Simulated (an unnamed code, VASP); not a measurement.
# One calculation of TaO3, two programs

```
Ta O
1.0
     3.92202    0.00000    0.00000
     0.00000    3.92202    0.00000
     0.00000    0.00000    4.21618
Ta O
1 3
Direct
  0.50000 0.50000 0.50000
  0.00000 0.50000 0.50000
  0.50000 0.50000 0.00000
  0.50000 0.00000 0.50000
```

Change from the starting cell: normal strain along x +0.0000, normal strain along z +0.0750.

Alike in both runs: task single point; functional PBEsol; k mesh 10 × 10 × 10; occupations gaussian, width 0.15 eV; collinear spin.

|  | VASP | unnamed code |
| --- | --- | --- |
| version | VASP 6.6.1 | unnamed code |
| potentials or method | VASP PAW PBE potentials, release 64 (Ta_pv, O) | scalar-relativistic, plane waves, PAW |
| plane-wave cutoff (eV) | 520 | 520 |
| valence electrons in the cell | 29 | 31 |

The unnamed code gave:

| Quantity | Value |
| --- | --- |
| gap on the k mesh at the Fermi level (eV) | none |
| pressure (GPa) | -9.9 |
| traceless stress, the component that is largest in VASP (GPa) | -13.04 |
| net moment per atom (μB) | 0.24 |
| size of the moment on the site where the two differ most (μB) | 0.04 |

Question: Estimate VASP's values.

Answer: gap on the k mesh at the Fermi level (eV): none; pressure (GPa): -9.4; traceless stress, the component that is largest in VASP (GPa): -13.37; net moment per atom (μB): 0.24; size of the moment on the site where the two differ most (μB): 0.10.

VASP's potentials were made for PBE, not for PBEsol, and the unnamed code warns of the same on its side. Site moments also hang on the region over which each program counts them. A gap of «none» marks a metal or a gap that the smearing closes. VASP's potentials hold 29 valence electrons a cell and the unnamed code's 31, so a difference there can come from the potentials and not from the codes.

Spin-orbit coupling is off throughout.

Time and hardware:

|  | VASP | unnamed code |
| --- | --- | --- |
| wall time | not given | 32 s |
| run on | 1 core | 2 threads |
| processor | Intel Xeon Platinum 8259CL (Skylake/Cascade Lake) | Arm Neoverse N1 |
| launch command | `mpirun -np 1 vasp_std > vasp.out` | `dft run input.yaml --threads 2 --pin off --max-ram 4096MiB --backend cpu --events-out ev --progress --plain --runs-dir out` |

Each time is that of a single run on a shared host, so it is rough. A time includes anything else that the run computed. The unnamed code was a development build.
